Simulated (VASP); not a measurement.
# BaAl2Si2 (I4/mmm) in VASP: relaxation of cell and atoms with PBEsol

Aim: the relaxation of cell and atoms of BaAl2Si2 with PBEsol.

All numbers are computed with VASP 6.6.1; they aren't measurements. Logs are shortened: lines on timing, memory, paths and dates and some standing lists are left out, and cuts for length are marked.

## Step 1: The cell of the first run

It takes space group I4/mmm (No. 139, tetragonal). Conventional cell: a = 4.244 Å, b = 4.244 Å, c = 11.832 Å, α = 90.00°, β = 90.00°, γ = 90.00°. Ba (site symmetry 4/mmm) has 10 Si at 3.37 to 4.38 Å and 8 Al at 3.64 Å and 4 Ba at 4.24 Å within 4.4 Å. Within 3.4 Å of Al (site symmetry -4m2) lie 4 Si at 2.55 Å and 4 Al at 3.00 Å. Si (site symmetry 4mm) has 4 Al at 2.55 Å and 1 Si at 3.08 Å and 4 Ba at 3.37 Å within 3.4 Å.

## Step 2: Relaxation of cell and atoms, PBEsol

Contents of INCAR:

```
  ALGO = Normal
  EDIFF = 1E-6
  EDIFFG = -0.005
  ENCUT = 600
  GGA = PS
  IBRION = 2
  ISIF = 3
  ISMEAR = 0
  LASPH = T
  LCHARG = F
  LREAL = F
  LWAVE = F
  NELM = 100
  NSW = 100
  PREC = Accurate
  SIGMA = 0.1
```

Contents of KPOINTS:

```
k-points
0
Gamma
  12 12 12
```

Contents of POSCAR:

```
BaAl2Si2
1.0
   -2.1217564231      2.1217564231      5.9161064688
    2.1217564231     -2.1217564231      5.9161064688
    2.1217564231      2.1217564231     -5.9161064688
Ba Al Si
1 2 2
Direct
    0.0000000000      0.0000000000      0.0000000000
    0.2500000000      0.7500000000      0.5000000000
    0.7500000000      0.2500000000      0.5000000000
    0.3698304062      0.3698304062      0.0000000000
    0.6301695938      0.6301695938      0.0000000000
```

Potentials or basis: VASP PAW PBE potentials, release 64 (Ba_sv, Al, Si).

Run with:

```bash
$ cat potpaw_PBE.64/Ba_sv/POTCAR potpaw_PBE.64/Al/POTCAR potpaw_PBE.64/Si/POTCAR > POTCAR
$ mpirun -np 1 vasp_std > vasp.out
```

OUTCAR:

```text
EDIFF = 1E-6
   EDIFFG = -0.005
   ENCUT = 600
   GGA = PS
   IBRION = 2
   ISIF = 3
   ISMEAR = 0
   LASPH = T
   LREAL = F
   NELM = 100
   NSW = 100
   PREC = Accurate

 ion  position               nearest neighbor table
   1  0.000  0.000  0.000-   5 3.37   5 3.37   5 3.37   4 3.37   5 3.37   4 3.37   4 3.37   4 3.37
                             2 3.64   3 3.64   3 3.64   2 3.64   3 3.64   2 3.64   2 3.64   3 3.64
   2  0.250  0.750  0.500-   4 2.55   5 2.55   4 2.55   5 2.55   3 3.00   3 3.00   3 3.00   3 3.00
                             1 3.64   1 3.64   1 3.64   1 3.64
   3  0.750  0.250  0.500-   4 2.55   5 2.55   4 2.55   5 2.55   2 3.00   2 3.00   2 3.00   2 3.00
                             1 3.64   1 3.64   1 3.64   1 3.64
   4  0.370  0.370  0.000-   2 2.55   3 2.55   2 2.55   3 2.55   5 3.08   1 3.37   1 3.37   1 3.37
                             1 3.37
   5  0.630  0.630  0.000-   2 2.55   3 2.55   2 2.55   3 2.55   4 3.08   1 3.37   1 3.37   1 3.37
                             1 3.37

  LATTYP: Found a body centered tetragonal cell.
 ALAT       =     4.2435128462
 C/A-ratio  =     2.7883061432

  Lattice vectors:

 A1 = (  -2.1217564231,   2.1217564231,   5.9161064688)
 A2 = (   2.1217564231,  -2.1217564231,   5.9161064688)
 A3 = (   2.1217564231,   2.1217564231,  -5.9161064688)

Analysis of symmetry for initial positions (statically):
=====================================================================
 Subroutine PRICEL returns:
 Original cell was already a primitive cell.

 Routine SETGRP: Setting up the symmetry group for a
 body centered tetragonal supercell.

 Subroutine GETGRP returns: Found 16 space group operations
 (whereof 16 operations were pure point group operations)
 out of a pool of 16 trial point group operations.

The static configuration has the point symmetry D_4h.

Analysis of symmetry for dynamics (positions and initial velocities):
=====================================================================
 Subroutine PRICEL returns:
 Original cell was already a primitive cell.

 Routine SETGRP: Setting up the symmetry group for a
 body centered tetragonal supercell.

 Subroutine GETGRP returns: Found 16 space group operations
 (whereof 16 operations were pure point group operations)
 out of a pool of 16 trial point group operations.

The dynamic configuration has the point symmetry D_4h.

 Subroutine INISYM returns: Found 16 space group operations
 (whereof 16 operations are pure point group operations),
 and found     1 'primitive' translations

----------------------------------------------------------------------------------------

                                     Primitive cell

[... 120 lines left out ...]
   LORBIT       =      0    0 simple, 1 ext, 2 COOP (PROOUT), +10 PAW based schemes
   GGA     = PS    functional components
   LHFCALC =     F    Hartree Fock is set to
   AEXX    =    0.0000 exact exchange contribution
   IVDW    =     0    specifies the selected vdW correction
   LEPSILON=     F    determine dielectric tensor
   LRPA    =     F    only Hartree local field effects (RPA)
 conjugate gradient relaxation of ions
 non-spin polarized calculation
 Gauss-broadening in eV      SIGMA  =   0.10
  energy-cutoff  :      600.00
  volume of cell :      106.53
 maximum number of plane-waves:      3577
 NGX is ok and might be reduce to    54
   NGX = 27   NGY = 27   NGZ = 27

--------------------------------------- Ionic step        1  -------------------------------------------

 number of electron      24.0000000 magnetization

 Free energy of the ion-electron system (eV)
  ---------------------------------------------------
  ext. energy  EPLUGINS =         0.00000000
  ---------------------------------------------------
  free energy    TOTEN  =       -23.40252033 eV

  energy without entropy =      -23.39578786  energy(sigma->0) =      -23.39915410

------------------------ aborting loop because EDIFF is reached ----------------------------------------

  FORCE on cell =-STRESS in cart. coord.  units (eV):
  Direction    XX          YY          ZZ          XY          YZ          ZX
  --------------------------------------------------------------------------------------
  -------------------------------------------------------------------------------------
  Total        0.4023782      0.4023782      0.3135106      0.0000000      0.0000000      0.0000000
  in kB        6.0514303      6.0514303      4.7149360      0.0000000      0.0000000      0.0000000
  external PRESSURE =       5.6059322 kB  Pullay stress =       0.0000000 kB
[... 98 lines left out ...]
  FREE ENERGIE OF THE ION-ELECTRON SYSTEM (eV)
  ---------------------------------------------------
  free  energy   TOTEN  =       -23.4042502660 eV

  energy  without entropy=      -23.3975877965  energy(sigma->0) =      -23.40091903

[... ionic steps 4 to 7 ...]

--------------------------------------- Ionic step        8  -------------------------------------------

 number of electron      24.0000000 magnetization

------------------------ aborting loop because EDIFF is reached ----------------------------------------
[... 73 lines left out ...]
--------------------------------------- Ionic step       10  -------------------------------------------

 number of electron      24.0000000 magnetization

 Free energy of the ion-electron system (eV)
  ---------------------------------------------------
  ext. energy  EPLUGINS =         0.00000000
  ---------------------------------------------------
  free energy    TOTEN  =       -23.40544064 eV

  energy without entropy =      -23.39904817  energy(sigma->0) =      -23.40224441

 E-fermi :   5.8998     XC(G=0):  -9.8663

 val. band max:        5.8732895796   @ k =  -0.4167   0.2500   0.0833
 cond. band min:       5.9002057301   @ k =  -0.2500   0.5000   0.2500
 fundamental gap:      0.0269161506
 Fermi energy:         5.8997861839

 k-point     1 :       0.0000    0.0000    0.0000
  band No.  band energies     occupation
      1     -21.8037      2.00000
      2      -7.3043      2.00000
      3      -6.9292      2.00000
      4      -6.9292      2.00000
      5      -4.7802      2.00000
      6      -1.1492      2.00000
[... 433 lines left out ...]
      3      -7.1757      2.00000
      4      -7.0053      2.00000
      5      -3.1593      2.00000
      6      -2.2688      2.00000
[... 8 lines left out ...]
     15       7.9246      0.00000
     16       8.4913      0.00000

 [... further k-points ...]
[... 5 lines left out ...]
  --------------------------------------------------------------------------------------
  -------------------------------------------------------------------------------------
  Total       -0.0016412     -0.0016412      0.0017235      0.0000000      0.0000000      0.0000000
  in kB       -0.0243516     -0.0243516      0.0255733      0.0000000      0.0000000      0.0000000
  external PRESSURE =      -0.0077099 kB  Pullay stress =       0.0000000 kB
[... 20 lines left out ...]
  FREE ENERGIE OF THE ION-ELECTRON SYSTEM (eV)
  ---------------------------------------------------
  free  energy   TOTEN  =       -23.4054406410 eV

  energy  without entropy=      -23.3990481699  energy(sigma->0) =      -23.40224441

 reached required accuracy - stopping structural energy minimisation
```

OSZICAR:

```text
N       E                     dE             d eps       ncg     rms          rms(c)
DAV:   1     0.969599156388E+02    0.96960E+02   -0.10885E+04  5216   0.143E+03
DAV:   2    -0.168391871023E+02   -0.11380E+03   -0.11207E+03  7416   0.191E+02
DAV:   3    -0.236084431376E+02   -0.67693E+01   -0.67003E+01  7128   0.482E+01
DAV:   4    -0.237361651814E+02   -0.12772E+00   -0.12768E+00  7592   0.719E+00
[... 66 lines left out ...]
DAV:   1    -0.234055681807E+02   -0.19548E-03   -0.76862E-03  6136   0.537E-01    0.547E-02
DAV:   2    -0.234054816322E+02    0.86548E-04   -0.24252E-04  6896   0.106E-01    0.310E-02
DAV:   3    -0.234054415294E+02    0.40103E-04   -0.17076E-04  6976   0.812E-02    0.837E-03
DAV:   4    -0.234054412205E+02    0.30889E-06   -0.10176E-05  6656   0.209E-02    0.562E-03
DAV:   5    -0.234054406410E+02    0.57946E-06   -0.10019E-06  4016   0.559E-03
  10 F= -.23405441E+02 E0= -.23402244E+02  d E =-.257774E-04
```

CONTCAR:

```text
BaAl2Si2
   1.00000000000000
    -2.1270148698519629    2.1270148698519629    5.9667209475303649
     2.1270148698519629   -2.1270148698519629    5.9667209475303649
     2.1270148698519629    2.1270148698519629   -5.9667209475303649
  Ba              Al              Si
     1     2     2
Direct
     0.0000000000000000    0.0000000000000000    0.0000000000000000
     0.2500000000000000    0.7500000000000000    0.5000000000000000
     0.7500000000000000    0.2500000000000000    0.5000000000000000
     0.3682116792189810    0.3682116792189810    0.0000000000000000
     0.6317883207810189    0.6317883207810189    0.0000000000000000

  0.00000000E+00  0.00000000E+00  0.00000000E+00
  0.00000000E+00  0.00000000E+00  0.00000000E+00
  0.00000000E+00  0.00000000E+00  0.00000000E+00
  0.00000000E+00  0.00000000E+00  0.00000000E+00
  0.00000000E+00  0.00000000E+00  0.00000000E+00
```

Wall time 27 min (1 thread of Intel Xeon 6975P-C (Granite Rapids), shared host); peak memory 0.7 GiB.

What came out:

```
Free energy                           : -23.4054 eV
Relaxed volume                        : 21.60 Å³/atom
Relaxed cell                          : a = 6.682 Å, b = 6.682 Å, c = 6.682 Å, α = 142.88°, β = 142.88°, γ = 53.51°
Space group after relaxing (to 0.1 Å) : I4/mmm (No. 139)
Energy gained by relaxing             : 0.6 meV/atom
Ionic steps                           : 10
Pressure after relaxing               : 0.0 GPa
Band gap on the k mesh                : zero (bands 12 and 13 overlap by 1.59 eV)
```

Forces on the atoms (eV/Å):
```
Ba   0.000  0.000  0.000
Al   0.000  0.000  0.000
Al   0.000  0.000  0.000
Si   0.000  0.000  0.003
Si   0.000  0.000 -0.003
```

The path:
| step | energy change (eV) | largest force (eV/Å) | pressure (GPa) | volume (Å³) |
| --- | --- | --- | --- | --- |
| 1 | 0.0000 | 0.0335 | 0.56 | 106.53 |
| 2 | -0.0017 | 0.0735 | -0.14 | 107.69 |
| 3 | -0.0017 | 0.0672 | -0.03 | 107.50 |
| 4 | -0.0021 | 0.0512 | -0.01 | 107.56 |
| 5 | -0.0027 | 0.0028 | 0.01 | 107.75 |
| 6 | -0.0027 | 0.0023 | 0.02 | 107.77 |
| 7 | -0.0028 | 0.0007 | -0.01 | 107.87 |
| 8 | -0.0029 | 0.0023 | -0.06 | 108.06 |
| 9 | -0.0029 | 0.0105 | 0.11 | 107.84 |
| 10 | -0.0029 | 0.0025 | 0.00 | 107.98 |

Final structure:
```yaml
crystal:
  lattice:
    - [-2.12701, 2.12701, 5.96672]
    - [2.12701, -2.12701, 5.96672]
    - [2.12701, 2.12701, -5.96672]
  atoms:
    - { symbol: Ba, position: [0.00000, 0.00000, 0.00000] }
    - { symbol: Al, position: [0.25000, 0.75000, 0.50000] }
    - { symbol: Al, position: [0.75000, 0.25000, 0.50000] }
    - { symbol: Si, position: [0.36821, 0.36821, 0.00000] }
    - { symbol: Si, position: [0.63179, 0.63179, 0.00000] }
```

Levels at points of the mesh, in eV from the Fermi level:
```csv
k point,band 9,band 10,band 11,band 12,band 13,band 14,band 15,band 16
"(0.00, 0.00, 0.00)",-3.16,-1.16,-0.44,-0.31,-0.31,-0.06,2.91,3.34
"(0.50, 0.00, 0.00)",-2.05,-1.66,-1.45,-1.05,0.53,1.08,1.24,2.24
"(0.50, 0.50, 0.00)",-3.88,-3.14,-2.36,-1.16,0.75,2.27,2.42,4.20
"(0.50, 0.50, 0.50)",-2.12,-1.85,-1.48,-0.79,-0.53,-0.53,1.89,2.33
```

Caveat: the PAW data sets were made with another functional, which shifts forces and pressure a little; spin-orbit coupling is left out, which moves the levels of the heavy elements.
